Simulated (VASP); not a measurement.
# TeRh: the relaxed cell at several levels of theory

Which functional gives which lattice for TeRh? The starting structure is a measured crystal structure from the Crystallography Open Database. The first relaxation on each setting starts from this cell expanded by 3 % in volume.

Method: Kohn-Sham DFT with plane waves and PAW; PBEsol, LDA, PBE, PBEsol + D3(BJ), r2SCAN and r2SCAN + rVV10, in VASP 6.6.1.

## (1) Starting point

The structure is hexagonal, space group P6_3/mmc (No. 194). Conventional cell: a = 3.990 Å, b = 3.990 Å, c = 5.660 Å, α = 90.00°, β = 90.00°, γ = 120.00°. Nearest to Te lie 6 Rh at 2.70 Å. Rh has 6 Te at 2.70 Å and 2 Rh at 2.83 Å nearest. Farther neighbours and most contacts between anions are not listed.

Coordinates:

```xyz
4
Lattice="3.9900 0.0000 0.0000 -1.9950 3.4554 0.0000 0.0000 0.0000 5.6600" Properties=species:S:1:pos:R:3 pbc="T T T"
Te    1.9950    1.1518    4.2450
Te    0.0000    2.3036    1.4150
Rh    0.0000    0.0000    2.8300
Rh    0.0000    0.0000    0.0000
```

## (2) Relaxation with PBEsol

PBEsol restores the gradient expansion of exchange and is tuned for the cells of solids. This run starts from the cell of an earlier relaxation, which isn't shown; the restart sets up the plane waves anew.

Input file INCAR:

```
SYSTEM = TeRh
PREC = Accurate
ENCUT = 450
EDIFF = 1E-06
NELM = 100
ISMEAR = 1
SIGMA = 0.15
LREAL = .FALSE.
ALGO = Normal
GGA = PS
NBANDS = 27
LASPH = .TRUE.
LORBIT = 11
LWAVE = .FALSE.
LCHARG = .FALSE.
KPAR = 8
IBRION = 2
NSW = 50
ISIF = 3
EDIFFG = -0.006
```

Input file POSCAR:

```
TeRh
1.0
    4.0100991008      0.0000000000      0.0000000000
   -2.0050495504      3.4728476929      0.0000000000
    0.0000000000      0.0000000000      5.5944172039
Te Rh
2 2
Direct
    0.6666666667      0.3333333333      0.7500000000
    0.3333333333      0.6666666667      0.2500000000
    0.0000000000      0.0000000000      0.5000000000
    0.0000000000      0.0000000000      0.0000000000
```

Input file KPOINTS:

```
Automatic mesh
0
Gamma
12 12 6
0 0 0
```

PAW data sets: Te and Rh_pv (PBE family, release 64).

The run is started by

```bash
$ mpirun -np 8 vasp_std
```

What it wrote:

```text
[banner, memory and clock lines left out]
running    8 mpi-ranks, on    1 nodes
 distrk:  each k-point on    1 cores,    8 groups
 distr:  one band on    1 cores,    1 groups

 POSCAR found type information on POSCAR TeRh
 POSCAR found :  2 types and       4 ions
|                                                                             |
|           W    W    AA    RRRRR   N    N  II  N    N   GGGG   !!!           |
|           W    W   A  A   R    R  NN   N  II  NN   N  G    G  !!!           |
|           W    W  A    A  R    R  N N  N  II  N N  N  G       !!!           |
|           W WW W  AAAAAA  RRRRR   N  N N  II  N  N N  G  GGG   !            |
|           WW  WW  A    A  R   R   N   NN  II  N   NN  G    G                |
|           W    W  A    A  R    R  N    N  II  N    N   GGGG   !!!           |
|                                                                             |
|     For optimal performance we recommend to set                             |
|       NCORE = 2 up to number-of-cores-per-socket                            |
|     NCORE specifies how many cores store one orbital (NPAR=cpu/NCORE).      |
|     This setting can greatly improve the performance of VASP for DFT.       |
|     The default, NCORE=1 might be grossly inefficient on modern             |
|     multi-core architectures or massively parallel machines. Do your        |
|     Unfortunately you need to use the default for GW and RPA                |
|     calculations (for HF NCORE is supported but not extensively tested      |
|     yet).                                                                   |
|                                                                             |

|                                                                             |
|               ----> ADVICE to this user running VASP <----                  |
|                                                                             |
|     You enforced a specific xc type in the INCAR file but a different       |
|     [... a line on the potential file left out ...]
|     I HOPE YOU KNOW WHAT YOU ARE DOING!                                     |
|                                                                             |

 LDA part: xc-table for (Slater+PW92), standard interpolation
 POSCAR, INCAR and KPOINTS ok, starting setup
 FFT: planning ... GRIDC
 FFT: planning ... GRID_SOFT
 FFT: planning ... GRID
 WAVECAR not read
 entering main loop
       N       E                     dE             d eps       ncg     rms          rms(c)
DAV:   1     0.340286501213E+03    0.34029E+03   -0.21969E+04  4704   0.135E+03
DAV:   2    -0.114476330317E+02   -0.35173E+03   -0.34469E+03  4597   0.382E+02
DAV:   3    -0.247786166091E+02   -0.13331E+02   -0.13066E+02  4819   0.733E+01
DAV:   4    -0.250120267256E+02   -0.23341E+00   -0.23267E+00  4571   0.914E+00
DAV:   5    -0.250167134449E+02   -0.46867E-02   -0.46864E-02  4679   0.137E+00    0.154E+01
DAV:   6    -0.247396151658E+02    0.27710E+00   -0.58394E-01  4493   0.649E+00    0.822E+00
DAV:   7    -0.246795711285E+02    0.60044E-01   -0.34498E-01  4315   0.341E+00    0.262E+00
DAV:   8    -0.246432862977E+02    0.36285E-01   -0.17788E-01  4300   0.360E+00    0.112E+00
DAV:   9    -0.246436506988E+02   -0.36440E-03   -0.45849E-03  4589   0.385E-01    0.102E+00
DAV:  10    -0.246441569172E+02   -0.50622E-03   -0.11081E-02  4352   0.904E-01    0.587E-01
DAV:  11    -0.246428913391E+02    0.12656E-02   -0.11846E-03  4312   0.271E-01    0.466E-01
DAV:  12    -0.246427172936E+02    0.17405E-03   -0.19950E-04  4366   0.691E-02    0.279E-01
DAV:  13    -0.246425781188E+02    0.13917E-03   -0.59912E-05  4696   0.522E-02    0.202E-01
DAV:  14    -0.246424959067E+02    0.82212E-04   -0.38387E-05  4380   0.398E-02    0.148E-01
DAV:  15    -0.246423979781E+02    0.97929E-04   -0.14013E-04  4360   0.835E-02    0.655E-02
DAV:  16    -0.246423829437E+02    0.15034E-04   -0.64830E-05  4581   0.495E-02    0.463E-03
DAV:  17    -0.246423837801E+02   -0.83634E-06   -0.25087E-06  3316   0.975E-03
   1 F= -.24642384E+02 E0= -.24640430E+02  d E =-.246424E+02
 curvature:   0.00 expect dE= 0.000E+00 dE for cont linesearch  0.000E+00
 trial: gam= 0.00000 g(F)=  0.790E-48 g(S)=  0.366E-05 ort = 0.000E+00 (trialstep = 0.100E+01)
 search vector abs. value=  0.366E-05
 reached required accuracy - stopping structural energy minimisation
```

It took 25 s on 8 MPI ranks of Intel Xeon Platinum 8259CL at 2.50GHz (Skylake/Cascade Lake), shared host; peak memory 2 GiB.

The logs omit lines about the potential files and the build; timing stands in the text.

OUTCAR, selected parts (step 2):

```text
ion  position               nearest neighbor table
   1  0.667  0.333  0.750-   3 2.70   4 2.70   3 2.70   4 2.70   3 2.70   4 2.70   2 3.63   2 3.63
                             2 3.63   2 3.63   2 3.63   2 3.63
   2  0.333  0.667  0.250-   3 2.70   4 2.70   3 2.70   4 2.70   3 2.70   4 2.70   1 3.63   1 3.63
                             1 3.63   1 3.63   1 3.63   1 3.63
   3  0.000  0.000  0.500-   1 2.70   2 2.70   2 2.70   1 2.70   1 2.70   2 2.70   4 2.80   4 2.80

  LATTYP: Found a hexagonal cell.
 ALAT       =     4.0100991008
 C/A-ratio  =     1.3950820325

 Subroutine GETGRP returns: Found 24 space group operations
 (whereof 12 operations were pure point group operations)

The static configuration has the point symmetry D_3d.
 The point group associated with its full space group is D_6h.

 Found     76 irreducible k-points:

   k-points           NKPTS =     76   k-points in BZ     NKDIM =     76   number of bands    NBANDS=     27

   dimension x,y,z NGX =    28 NGY =   28 NGZ =   40
   dimension x,y,z NGXF=    56 NGYF=   56 NGZF=   80

   ENCUT  =  450.0 eV  33.07 Ry    5.75 a.u.   6.94  6.94  9.68*2*pi/ulx,y,z

   NELECT =      42.0000    total number of electrons

 k-points in reciprocal lattice and weights: Automatic mesh
   0.00000000  0.00000000  0.00000000       0.001
   0.08333333  0.00000000  0.00000000       0.007
   0.16666667  0.00000000  0.00000000       0.007
   0.25000000  0.00000000  0.00000000       0.007
   0.33333333  0.00000000  0.00000000       0.007
   0.41666667  0.00000000  0.00000000       0.007
   0.50000000  0.00000000  0.00000000       0.003
   0.08333333  0.08333333  0.00000000       0.007
   0.16666667  0.08333333  0.00000000       0.014
[...]
0.33333333  0.25000000  0.50000000       0.014
   0.33333333  0.33333333  0.50000000       0.002

 average (electrostatic) potential at core
       1 -84.8001       2 -84.8001       3 -71.5834       4 -71.5834

 E-fermi :  10.4625

 k-point     1 :       0.0000    0.0000    0.0000
  band No.  band energies     occupation
    ...
     16       7.7822      2.00000
     17       9.1846      2.00000
     18       9.1846      2.00000
     19       9.4126      2.00000
     20       9.4126      2.00000
     21      10.9344     -0.00008
     22      11.4751     -0.00000
     23      12.8189     -0.00000
     24      13.4987      0.00000
     25      13.4987      0.00000
    ...

 k-point     2 :       0.0833    0.0000    0.0000
  band No.  band energies     occupation
    ...
     16       7.8207      2.00000
     17       9.1548      2.00000
     18       9.1569      2.00000
     19       9.1851      2.00000
     20       9.4406      2.00000
     21      11.1699     -0.00000
     22      11.4218     -0.00000
     23      12.4462     -0.00000
     24      13.3061     -0.00000
     25      13.8178      0.00000
    ...

 k-point     3 :       0.1667    0.0000    0.0000
  band No.  band energies     occupation
    ...
     16       7.9287      2.00000
     17       8.7473      2.00000
     18       9.0972      2.00000
     19       9.1874      2.00000
     20       9.4056      2.00000
     21      11.2064     -0.00000
     22      11.6990     -0.00000
     23      11.7879     -0.00000
     24      13.0844     -0.00000
     25      14.1619      0.00000
    ...

  Total        0.0122186      0.0122186     -0.0021898      0.0000000      0.0000000     -0.0000000
  in kB        0.2512671      0.2512671     -0.0450318      0.0000000      0.0000000     -0.0000000
  external PRESSURE =       0.1525008 kB  Pullay stress =       0.0000000 kB

  energy-cutoff  :      450.00
  volume of cell :       77.91
      direct lattice vectors                 reciprocal lattice vectors
     4.010099101  0.000000000  0.000000000     0.249370396  0.143974065  0.000000000
    -2.005049550  3.472847693  0.000000000     0.000000000  0.287948130  0.000000000
     0.000000000  0.000000000  5.594417204     0.000000000  0.000000000  0.178749629

 POSITION                                       TOTAL-FORCE (eV/Angst)
 -----------------------------------------------------------------------------------
      2.00505      1.15762      4.19581        -0.000000      0.000000      0.000000
     -0.00000      2.31523      1.39860         0.000000     -0.000000      0.000000
      0.00000      0.00000      2.79721        -0.000000      0.000000      0.000000
      0.00000      0.00000      0.00000         0.000000      0.000000      0.000000
 -----------------------------------------------------------------------------------
    total drift:                                0.000000     -0.000000      0.000000

  FREE ENERGIE OF THE ION-ELECTRON SYSTEM (eV)
  ---------------------------------------------------
  free  energy   TOTEN  =       -24.6423837801 eV

  energy  without entropy=      -24.6365220113  energy(sigma->0) =      -24.64042986

 reached required accuracy - stopping structural energy minimisation

 total charge
# of ion       s       p       d       tot
------------------------------------------
    1        1.359   1.875   0.114   3.348
    2        1.359   1.875   0.114   3.348
    3        0.327   6.237   7.345  13.909
    4        0.327   6.237   7.345  13.909
--------------------------------------------------
tot          3.373  16.223  14.918  34.514

[... 3 further parts left out ...]
```

This run has no spin polarisation, although Rh can carry a moment. The PAW data sets were made with PBE, which is usual practice but a small mismatch for other functionals. The run keeps the 24 symmetry operations of its start, so it cannot find a distortion of lower symmetry.

With PBEsol the relaxed cell holds 19.478 Å³ an atom, -0.16 % against the measured cell, with a = 4.010 Å and c = 5.594 Å.

## (3) Relaxation with LDA

LDA, the lowest rung, knows the local density alone. This run starts from the cell of an earlier relaxation, which isn't shown; the restart sets up the plane waves anew.

INCAR, as its differences from that of step 2:

```diff
@@ -9,3 +9,3 @@
 ALGO = Normal
-GGA = PS
+GGA = CA
 NBANDS = 27
```

Input file POSCAR:

```
TeRh
1.0
    3.9849534033      0.0000000000      0.0000000000
   -1.9924767016      3.4510708801      0.0000000000
    0.0000000000      0.0000000000      5.5602855302
Te Rh
2 2
Direct
    0.6666666667      0.3333333333      0.7500000000
    0.3333333333      0.6666666667      0.2500000000
    0.0000000000      0.0000000000      0.5000000000
    0.0000000000      0.0000000000      0.0000000000
```

KPOINTS is that of step 2.

Potentials, in the order of the species: Te and Rh_pv (LDA family, release 64).

The run is started by

```bash
$ mpirun -np 8 vasp_std
```

What it wrote:

```text
[banner, memory and clock lines left out]
running    8 mpi-ranks, on    1 nodes
[...]
[... a notice as in an earlier step ...]

 LDA part: xc-table for (Slater(with rela. corr.)+CA(PZ))
 , standard interpolation
 POSCAR, INCAR and KPOINTS ok, starting setup
[...]
entering main loop
       N       E                     dE             d eps       ncg     rms          rms(c)
DAV:   1     0.342465337981E+03    0.34247E+03   -0.21852E+04  4744   0.135E+03
DAV:   2    -0.131460382270E+02   -0.35561E+03   -0.34831E+03  4695   0.384E+02
DAV:   3    -0.264701707363E+02   -0.13324E+02   -0.12996E+02  4777   0.737E+01
DAV:   4    -0.266983791847E+02   -0.22821E+00   -0.22775E+00  4628   0.931E+00
[...]
DAV:  13    -0.263253358052E+02    0.39380E-04   -0.28682E-05  4567   0.320E-02    0.887E-02
DAV:  14    -0.263253150218E+02    0.20783E-04   -0.47299E-05  4356   0.390E-02    0.146E-02
DAV:  15    -0.263253149919E+02    0.29876E-07   -0.24894E-06  4201   0.839E-03
   1 F= -.26325315E+02 E0= -.26323416E+02  d E =-.263253E+02
[...]
DAV:   4    -0.263252894911E+02    0.17584E-04   -0.75831E-05  4329   0.396E-02    0.185E-02
DAV:   5    -0.263252844259E+02    0.50653E-05   -0.22138E-05  4560   0.354E-02    0.104E-02
DAV:   6    -0.263252844475E+02   -0.21661E-07   -0.88558E-07  2365   0.831E-03
   2 F= -.26325284E+02 E0= -.26323393E+02  d E =0.305444E-04
 trial-energy change:    0.000031  1 .order    0.000019   -0.000045    0.000084
 step:   0.2511(harm=  0.3494)  dis= 0.00000  next Energy=   -26.325320 (dE=-0.546E-05)
[...]
N       E                     dE             d eps       ncg     rms          rms(c)
DAV:   1    -0.263260737603E+02   -0.78933E-03   -0.11811E-02  4263   0.104E+00    0.207E-01
DAV:   2    -0.263255352234E+02    0.53854E-03   -0.56450E-03  4233   0.646E-01    0.943E-02
DAV:   3    -0.263253304890E+02    0.20473E-03   -0.64728E-04  4203   0.216E-01    0.354E-02
DAV:   4    -0.263253208754E+02    0.96136E-05   -0.42193E-05  4293   0.298E-02    0.139E-02
DAV:   5    -0.263253183883E+02    0.24872E-05   -0.12203E-05  4563   0.263E-02    0.768E-03
DAV:   6    -0.263253184701E+02   -0.81817E-07   -0.49552E-07  2226   0.622E-03
   3 F= -.26325318E+02 E0= -.26323421E+02  d E =-.347815E-05
[...]
reached required accuracy - stopping structural energy minimisation
```

Run time: 37 s. Hardware: 8 MPI ranks; peak memory 1.9 GiB; 3.9 min of CPU time.

Parts of OUTCAR (step 3):

```text
  Total        0.0070405      0.0070405     -0.0032602      0.0000000      0.0000000      0.0000000
  in kB        0.1475627      0.1475627     -0.0683310      0.0000000      0.0000000      0.0000000
  external PRESSURE =       0.0755981 kB  Pullay stress =       0.0000000 kB

 POSITION                                       TOTAL-FORCE (eV/Angst)
 -----------------------------------------------------------------------------------
      1.99229      1.15025      4.16969        -0.000000      0.000000      0.000000
     -0.00000      2.30049      1.38990         0.000000      0.000000      0.000000
     -0.00000     -0.00000      2.77979        -0.000000     -0.000000      0.000000
     -0.00000      0.00000      0.00000        -0.000000     -0.000000      0.000000
 -----------------------------------------------------------------------------------
    total drift:                                0.000000     -0.000000      0.000000

  FREE ENERGIE OF THE ION-ELECTRON SYSTEM (eV)
  ---------------------------------------------------
  free  energy   TOTEN  =       -26.3253184701 eV

  energy  without entropy=      -26.3196271704  energy(sigma->0) =      -26.32342137

[... 2 parts as in an earlier step ...]

[... 2 further parts left out ...]
[key lines of the parts left out:]
E-fermi :  10.7885
```

With LDA the relaxed cell holds 19.111 Å³ an atom, -2.04 % against the measured cell, with a = 3.985 Å and c = 5.560 Å. That is -1.88 % from PBEsol.

## (4) Relaxation with PBE

PBE, the usual starting point, adds the gradient of the density.

INCAR, as its differences from that of step 3:

```diff
@@ -9,3 +9,3 @@
 ALGO = Normal
-GGA = CA
+GGA = PE
 NBANDS = 27
```

Input file POSCAR:

```
TeRh
1.0
    4.0295075199      0.0000000000      0.0000000000
   -2.0147537599      3.4896558769      0.0000000000
    0.0000000000      0.0000000000      5.7160432487
Te Rh
2 2
Direct
    0.6666666667      0.3333333333      0.7500000000
    0.3333333333      0.6666666667      0.2500000000
    0.0000000000      0.0000000000      0.5000000000
    0.0000000000      0.0000000000      0.0000000000
```

KPOINTS is that of step 3.

Potentials, in the order of the species: Te and Rh_pv (PBE family, release 64).

The run is started by

```bash
$ mpirun -np 8 vasp_std
```

What it wrote:

```text
[banner, memory and clock lines left out]
running    8 mpi-ranks, on    1 nodes
[...]
[... a notice as in an earlier step ...]

 LDA part: xc-table for (Slater+PW92), standard interpolation
 POSCAR, INCAR and KPOINTS ok, starting setup
[...]
entering main loop
       N       E                     dE             d eps       ncg     rms          rms(c)
DAV:   1     0.334275792964E+03    0.33428E+03   -0.21938E+04  4760   0.134E+03
DAV:   2    -0.902734079814E+01   -0.34330E+03   -0.33595E+03  4626   0.375E+02
DAV:   3    -0.220218351110E+02   -0.12994E+02   -0.12749E+02  4852   0.714E+01
DAV:   4    -0.222440166722E+02   -0.22218E+00   -0.22127E+00  4607   0.894E+00
[...]
DAV:  13    -0.219995269646E+02    0.27542E-05   -0.37485E-06  4567   0.118E-02    0.134E-02
DAV:  14    -0.219995256000E+02    0.13646E-05   -0.32105E-06  3669   0.112E-02    0.208E-03
DAV:  15    -0.219995256671E+02   -0.67019E-07   -0.20118E-07  2199   0.255E-03
   1 F= -.21999526E+02 E0= -.21997332E+02  d E =-.219995E+02
[... from here on, the cycles between the ionic steps are left out ...]
   2 F= -.21999748E+02 E0= -.21997434E+02  d E =-.221845E-03
   3 F= -.22004859E+02 E0= -.22002574E+02  d E =-.533332E-02
   4 F= -.22006380E+02 E0= -.22004126E+02  d E =-.152122E-02
   5 F= -.22006500E+02 E0= -.22004268E+02  d E =-.164132E-02
   6 F= -.22006501E+02 E0= -.22004272E+02  d E =-.164251E-02
[...]
reached required accuracy - stopping structural energy minimisation
```

It took 76 s on 8 MPI ranks; peak memory 2.2 GiB.

OUTCAR, selected parts (step 4):

```text
  Total        0.0078773      0.0078773      0.0126952      0.0000000      0.0000000     -0.0000000
  in kB        0.1553387      0.1553387      0.2503478      0.0000000      0.0000000     -0.0000000
  external PRESSURE =       0.1870084 kB  Pullay stress =       0.0000000 kB

 POSITION                                       TOTAL-FORCE (eV/Angst)
 -----------------------------------------------------------------------------------
      2.03111      1.17266      4.26393        -0.000000     -0.000000     -0.000000
     -0.00000      2.34532      1.42131         0.000000      0.000000      0.000000
     -0.00000      0.00000      2.84262         0.000000      0.000000      0.000000
      0.00000      0.00000      0.00000         0.000000      0.000000      0.000000
 -----------------------------------------------------------------------------------
    total drift:                               -0.000000      0.000000      0.000000

  FREE ENERGIE OF THE ION-ELECTRON SYSTEM (eV)
  ---------------------------------------------------
  free  energy   TOTEN  =       -22.0065014923 eV

  energy  without entropy=      -21.9998143571  energy(sigma->0) =      -22.00427245

[... 2 parts as in an earlier step ...]

[... 2 further parts left out ...]
[key lines of the parts left out:]
E-fermi :   9.9227
```

The log as kept lacks single lines of electronic cycles.

With PBE the relaxed cell holds 20.312 Å³ an atom, +4.11 % against the measured cell, with a = 4.062 Å and c = 5.685 Å. That is +4.28 % from PBEsol.

[end of part 1 of 2]

[Lines on the potential files, build, host, timing and source positions are cut from VASP's logs without a mark.]

[Logs are printed without paths, hosts, clocks, repeated set-up lines and the standing remarks that a program may print on its own settings, such as how far it seeks lower states.]

[Hosts, paths, dates, database ids (printed as entryN), source tags and the programs' standing remarks are cut or masked in the printed files.]
